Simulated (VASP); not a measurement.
A run of VASP 6.6.1 is set up as follows.

The input INCAR:

```
PREC     = Accurate       # precision mode
ENCUT    = 520            # plane-wave cutoff, eV
EDIFF    = 1E-6           # SCF threshold, eV
ISMEAR   = 0              # smearing method
SIGMA    = 0.1            # smearing width, eV
LREAL    = False          # projectors in reciprocal space
LASPH    = True           # aspherical terms in the spheres
NELM     = 100            # most SCF steps
ALGO     = Normal         # electronic algorithm
ISIF     = 2              # what is computed and relaxed
LWAVE    = False          # write WAVECAR
LCHARG   = False          # write CHGCAR
GGA      = PE             # functional
NBANDS   = 29             # bands
```

Contents of KPOINTS:

```
regular mesh
0
Gamma
  6 6 6
```

File POSCAR:

```
FeB2W2
1.0
   -1.5849781227      2.2901857509      3.5692179706
    1.5849781227     -2.2901857509      3.5692179706
    1.5849781227      2.2901857509     -3.5692179706
Fe B W
1 2 2
Direct
    0.0000000000      0.0000000000      0.0000000000
    0.7050798113      0.5000000000      0.2050798113
    0.2949201887      0.5000000000      0.7949201887
    0.7027083416      0.2027083416      0.5000000000
    0.2972916584      0.7972916584      0.5000000000
```

Potentials or basis: VASP PAW PBE potentials, release 64 (Fe, B, W_sv).

Launch:

```bash
$ cat potpaw_PBE.64/Fe/POTCAR potpaw_PBE.64/B/POTCAR potpaw_PBE.64/W_sv/POTCAR > POTCAR
$ mpirun -np 1 vasp_std > vasp.out
```

**Question.** Estimate the pressure.

**Answer.** 0.5 GPa.

**Question.** What does it give for the band gap on the k mesh?

**Answer.** None (metal or under the smearing width).

**Question.** What does it give for the largest force?

**Answer.** 0.033 eV/Å.

Stress tensor (GPa, compression positive):
```
0.44 0.00 0.00
0.00 0.75 0.00
0.00 0.00 0.32
```

Caveat: the k mesh is coarse (spacing up to 0.40 Å⁻¹), so the values aren't converged. Spin polarisation is off, so any magnetic state and its effect on volume and gap are missing.

Run time: the PBE single point behind this (5 atoms in its input) took 82 s on one MPI rank of Intel Xeon Platinum 8259CL (Skylake/Cascade Lake). The host was shared, so the time is rough.
